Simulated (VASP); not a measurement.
# SrNiO2 (Cmcm) in VASP: single point with r2SCAN+U

Aim: the single point of SrNiO2 with r2SCAN+U.

Program: VASP 6.6.1. These are calculated values, not measurements. Logs are shortened: lines on timing, memory, paths and dates and some standing lists are left out, and cuts for length are marked.

## 1. The cell of the first run

The structure is orthorhombic, space group Cmcm (No. 63). Conventional cell: a = 3.618 Å, b = 16.529 Å, c = 3.955 Å, α = 90.00°, β = 90.00°, γ = 90.00°. Sr (site symmetry m2m) has 7 O at 2.48 to 2.69 Å and 4 Ni at 3.22 Å within 3.3 Å. Within 2.5 Å of Ni (site symmetry m2m) lie 4 O at 1.92 to 1.98 Å. O (site symmetry m2m) has 3 Ni at 1.92 to 1.98 Å within 2.5 Å. O (site symmetry m2m) has 1 Ni at 1.98 Å and 5 Sr at 2.48 to 2.69 Å within 2.7 Å.

## 2. Single point, r2SCAN+U, collinear spin, ferromagnetic start

Input file POSCAR:

```
SrNiO2
1.0
    1.8087786100      8.2645170800      0.0000000000
    1.8087786100     -8.2645170800      0.0000000000
    0.0000000000      0.0000000000     -3.9549669200
Sr Ni O
2 2 4
Direct
    0.3310000000      0.6690000000      0.7500000000
    0.6690000000      0.3310000000      0.2500000000
    0.0610000000      0.9390000000      0.7500000000
    0.9390000000      0.0610000000      0.2500000000
    0.9450000000      0.0550000000      0.7500000000
    0.0550000000      0.9450000000      0.2500000000
    0.1810000000      0.8190000000      0.7500000000
    0.8190000000      0.1810000000      0.2500000000
```

Input file INCAR.step1:

```
PREC = Accurate
ENCUT = 660
ISMEAR = -5
SIGMA = 0.1
LREAL = False
LASPH = True
NELM = 200
ISPIN = 2
MAGMOM = 0 0 1.91 1.91 0.12 0.12 0.06 0.06
LMAXMIX = 4
LDAU = True
LDAUTYPE = 2
LDAUL = -1 2 1
LDAUU = 0 4.33 6.83
LDAUJ = 0 0 0
NBANDS = 46
GGA = PE
ALGO = Normal
EDIFF = 1E-5
LWAVE = True
LCHARG = False
GGA_COMPAT = False
```

Input file INCAR.step2:

```
PREC = Accurate
ENCUT = 660
EDIFF = 1E-6
ISMEAR = -5
SIGMA = 0.1
LREAL = False
LASPH = True
NELM = 200
ALGO = Normal
ISIF = 2
LWAVE = False
LCHARG = True
ISPIN = 2
MAGMOM = 0 0 1.91 1.91 0.12 0.12 0.06 0.06
LORBIT = 11
LMAXMIX = 4
LDAU = True
LDAUTYPE = 2
LDAUL = -1 2 1
LDAUU = 0 4.33 6.83
LDAUJ = 0 0 0
LDAUPRINT = 1
METAGGA = R2SCAN
LMIXTAU = True
LELF = True
LVHAR = True
NBANDS = 46
ISTART = 1
GGA_COMPAT = False
```

Input file KPOINTS:

```
Automatic mesh
0
Gamma
  5 5 5
```

Potentials or basis: VASP PAW PBE potentials, release 64 (Sr_sv, Ni, O).

On the command line:

```
> cat potpaw_PBE.64/Sr_sv/POTCAR potpaw_PBE.64/Ni/POTCAR potpaw_PBE.64/O/POTCAR > POTCAR
> cp INCAR.step1 INCAR
> mpirun -np 1 vasp_std > vasp.out
> cp INCAR.step2 INCAR
> mpirun -np 1 vasp_std > vasp.out
```

OUTCAR:

```text
PREC = Accurate
   ENCUT = 660
   EDIFF = 1E-6
   ISMEAR = -5
   LREAL = False
   LASPH = True
   NELM = 200
   ISIF = 2
   ISPIN = 2
   LORBIT = 11
   METAGGA = R2SCAN
   ISTART = 1

 ion  position               nearest neighbor table
   1  0.331  0.669  0.750-   7 2.48   5 2.61   5 2.61   8 2.69   8 2.69   8 2.69   8 2.69   4 3.22
                             4 3.22   4 3.22   4 3.22   2 3.79   2 3.79   2 3.79   2 3.79
   2  0.669  0.331  0.250-   8 2.48   6 2.61   6 2.61   7 2.69   7 2.69   7 2.69   7 2.69   3 3.22
                             3 3.22   3 3.22   3 3.22   1 3.79   1 3.79   1 3.79   1 3.79
   3  0.061  0.939  0.750-   5 1.92   6 1.98   6 1.98   7 1.98   4 2.82   4 2.82   2 3.22   2 3.22
                             2 3.22   2 3.22
   4  0.939  0.061  0.250-   6 1.92   5 1.98   5 1.98   8 1.98   3 2.82   3 2.82   1 3.22   1 3.22
                             1 3.22   1 3.22
   5  0.945  0.055  0.750-   3 1.92   4 1.98   4 1.98   1 2.61   1 2.61
   6  0.055  0.945  0.250-   4 1.92   3 1.98   3 1.98   2 2.61   2 2.61
   7  0.181  0.819  0.750-   3 1.98   1 2.48   2 2.69   2 2.69   2 2.69   2 2.69
   8  0.819  0.181  0.250-   4 1.98   2 2.48   1 2.69   1 2.69   1 2.69   1 2.69

  LATTYP: Found a base centered orthorhombic cell.
 ALAT       =     3.6175572200
 B/A-ratio  =     4.5691147796
 C/A-ratio  =     1.0932700382

  Lattice vectors:

 A1 = (   1.8087786100,   8.2645170800,   0.0000000000)
 A2 = (   1.8087786100,  -8.2645170800,   0.0000000000)
 A3 = (   0.0000000000,   0.0000000000,  -3.9549669200)

Analysis of symmetry for initial positions (statically):
=====================================================================
 Subroutine PRICEL returns:
 Original cell was already a primitive cell.

 Routine SETGRP: Setting up the symmetry group for a
 base centered orthorhombic supercell.

 Subroutine GETGRP returns: Found  8 space group operations
 (whereof  4 operations were pure point group operations)
 out of a pool of  8 trial point group operations.

The static configuration has the point symmetry C_2h.
 The point group associated with its full space group is D_2h.

Analysis of symmetry for dynamics (positions and initial velocities):
=====================================================================
 Subroutine PRICEL returns:
 Original cell was already a primitive cell.

 Routine SETGRP: Setting up the symmetry group for a
 base centered orthorhombic supercell.

 Subroutine GETGRP returns: Found  8 space group operations
 (whereof  4 operations were pure point group operations)
 out of a pool of  8 trial point group operations.

The dynamic configuration has the point symmetry C_2h.
[... 236 lines left out ...]

 number of electron      64.0000003 magnetization       1.2564306

 Free energy of the ion-electron system (eV)
  ---------------------------------------------------
  ext. energy  EPLUGINS =         0.00000000
  ---------------------------------------------------
  free energy    TOTEN  =       -70.12015765 eV

  energy without entropy =      -70.12015765  energy(sigma->0) =      -70.12015765

 E-fermi :   2.9726     XC(G=0): -10.7695

 val. band max:        2.7019337422   @ k =   0.0000   0.0000   0.2000
 cond. band min:       2.9952013884   @ k =  -0.4000   0.4000   0.2000
 fundamental gap:      0.2932676462
 Fermi energy:         2.9725822276

 spin component 1

 k-point     1 :       0.0000    0.0000    0.0000
  band No.  band energies     occupation
      1     -31.8698      1.00000
      2     -31.8133      1.00000
      3     -16.2904      1.00000
      4     -15.6969      1.00000
      5     -14.7505      1.00000
      6     -14.4170      1.00000
[... 2249 lines left out ...]
     43      11.4578      0.00000
     44      11.6216      0.00000

 [... further k-points ...]

 [bands above 44 left out]

------------------------ aborting loop because EDIFF is reached ----------------------------------------

  FORCE on cell =-STRESS in cart. coord.  units (eV):
  Direction    XX          YY          ZZ          XY          YZ          ZX
  --------------------------------------------------------------------------------------
  -------------------------------------------------------------------------------------
  Total       -2.2236902     -6.3933588    -10.8721391      0.0000000      0.0000000      0.0000000
  in kB      -30.1306933    -86.6291225   -147.3159723      0.0000000      0.0000000      0.0000000
  external PRESSURE =     -88.0252627 kB  Pullay stress =       0.0000000 kB

 VOLUME and BASIS-vectors are now :
 -----------------------------------------------------------------------------
  energy-cutoff  :      660.00
  volume of cell :      118.24
      direct lattice vectors                 reciprocal lattice vectors
     1.808778610  8.264517080  0.000000000     0.276429629  0.060499603  0.000000000
     1.808778610 -8.264517080  0.000000000     0.276429629 -0.060499603  0.000000000
     0.000000000  0.000000000 -3.954966920     0.000000000  0.000000000 -0.252846615

 POSITION                                       TOTAL-FORCE (eV/Angst)
 -----------------------------------------------------------------------------------
      1.80878     -2.79341     -2.96623         0.000000      0.128096     -0.000000
      1.80878      2.79341     -0.98874         0.000000     -0.128096      0.000000
      1.80878     -7.25625     -2.96623         0.000000      0.339293      0.000000
      1.80878      7.25625     -0.98874         0.000000     -0.339293      0.000000
      1.80878      7.35542     -2.96623         0.000000      0.136306     -0.000000
      1.80878     -7.35542     -0.98874         0.000000     -0.136306     -0.000000
      1.80878     -5.27276     -2.96623         0.000000     -0.810427     -0.000000
      1.80878      5.27276     -0.98874         0.000000      0.810427     -0.000000
 -----------------------------------------------------------------------------------
    total drift:                               -0.000000      0.000000     -0.000000

  FREE ENERGIE OF THE ION-ELECTRON SYSTEM (eV)
  ---------------------------------------------------
  free  energy   TOTEN  =       -70.1201576462 eV

  energy  without entropy=      -70.1201576462  energy(sigma->0) =      -70.12015765

 total charge

# of ion       s       p       d       tot
------------------------------------------
    1        2.005   5.888   0.202   8.094
    2        2.005   5.888   0.202   8.094
    3        0.395   0.432   8.377   9.204
    4        0.395   0.432   8.377   9.204
    5        1.556   3.469   0.000   5.025
    6        1.556   3.469   0.000   5.025
    7        1.548   3.469   0.000   5.017
    8        1.548   3.469   0.000   5.017
--------------------------------------------------
tot         11.009  26.517  17.157  54.682

 magnetization (x)

# of ion       s       p       d       tot
------------------------------------------
    1        0.000  -0.000   0.003   0.004
    2        0.000  -0.000   0.003   0.004
    3        0.026   0.009   0.805   0.840
    4        0.026   0.009   0.805   0.840
    5        0.004  -0.087   0.000  -0.083
    6        0.004  -0.087   0.000  -0.083
    7       -0.003  -0.116   0.000  -0.119
    8       -0.003  -0.116   0.000  -0.119
--------------------------------------------------
tot          0.057  -0.389   1.616   1.284
```

OUTCAR.step1:

```text
PREC = Accurate
   ENCUT = 660
   ISMEAR = -5
   LREAL = False
   LASPH = True
   NELM = 200
[... 2537 lines left out ...]
      1.80878     -7.35542     -0.98874         0.000000     -0.043379     -0.000000
      1.80878     -5.27276     -2.96623         0.000000     -0.600590      0.000000
      1.80878      5.27276     -0.98874         0.000000      0.600590     -0.000000
 -----------------------------------------------------------------------------------
    total drift:                               -0.000000      0.000000     -0.000000

  FREE ENERGIE OF THE ION-ELECTRON SYSTEM (eV)
  ---------------------------------------------------
  free  energy   TOTEN  =       -23.9932422383 eV

  energy  without entropy=      -23.9932422383  energy(sigma->0) =      -23.99324224
```

OSZICAR.step1:

```text
N       E                     dE             d eps       ncg     rms          rms(c)
DAV:   1     0.755540971597E+03    0.75554E+03   -0.34064E+04  4968   0.178E+03
DAV:   2     0.710422141825E+02   -0.68450E+03   -0.62497E+03  5130   0.446E+02
DAV:   3    -0.258577749425E+02   -0.96900E+02   -0.93699E+02  5716   0.172E+02
[... 22 lines left out ...]
DAV:  26    -0.239929716404E+02    0.66043E-03   -0.10299E-04  6610   0.103E-01    0.192E-02
DAV:  27    -0.239931288777E+02   -0.15724E-03   -0.13966E-05  3468   0.492E-02    0.141E-02
DAV:  28    -0.239931592597E+02   -0.30382E-04   -0.70047E-06  2796   0.148E-02    0.100E-02
DAV:  29    -0.239932411481E+02   -0.81888E-04   -0.23287E-06  2772   0.128E-02    0.420E-03
DAV:  30    -0.239932422383E+02   -0.10903E-05   -0.86827E-07  2736   0.655E-03
   1 F= -.23993242E+02 E0= -.23993242E+02  d E =0.000000E+00  mag=     2.0536
```

Run time: 67 min. Hardware: 1 thread of Intel Xeon 6975P-C (Granite Rapids), shared host; peak memory 0.89 GiB.

What came out:

* Free energy: -70.1202 eV
* Pressure: -8.8 GPa
* Largest force: 0.810 eV/Å
* Net moment: 1.26 μB per cell
* Site moments: Sr +0.00; Ni +0.84; O -0.08, -0.12 (each value once) μB
* Valence electrons inside the program's atomic spheres: Sr 8.09; Ni 9.20; O 5.03, 5.02 (each value once)

Forces in eV/Å, atoms in the order of the input:
```
Sr   0.000  0.128  0.000
Sr   0.000 -0.128  0.000
Ni   0.000  0.339  0.000
Ni   0.000 -0.339  0.000
O    0.000  0.136  0.000
O    0.000 -0.136  0.000
O    0.000 -0.810  0.000
O    0.000  0.810  0.000
```

Levels at points of the mesh, in eV from the Fermi level:
Spin up:
```csv
k point,band 30,band 31,band 32,band 33,band 34,band 35
"(0.00, 0.00, 0.00)",-1.39,-1.36,-1.20,-1.01,-0.93,2.77
```
Spin down:
```
           k point  band 29  band 30  band 31  band 32  band 33  band 34  band 35  band 36
(0.00, 0.00, 0.00)    -1.14    -1.11    -0.92    -0.65     1.84     2.67     3.67     3.74
```

Eigenvalues of the final occupation matrices:
```tsv
site	spin	trace	eigenvalues
site 3 d	1	4.60	0.74 0.94 0.97 0.97 0.98
site 3 d	2	3.80	0.20 0.73 0.92 0.97 0.98
site 4 d	1	4.60	0.74 0.94 0.97 0.97 0.98
site 4 d	2	3.80	0.20 0.73 0.92 0.97 0.98
```

Caveat: the stress differs along the axes, from -15 to -3 GPa; the PAW data sets were made with another functional, which shifts forces and pressure a little; tetrahedron occupations give inexact forces and stress in metals.
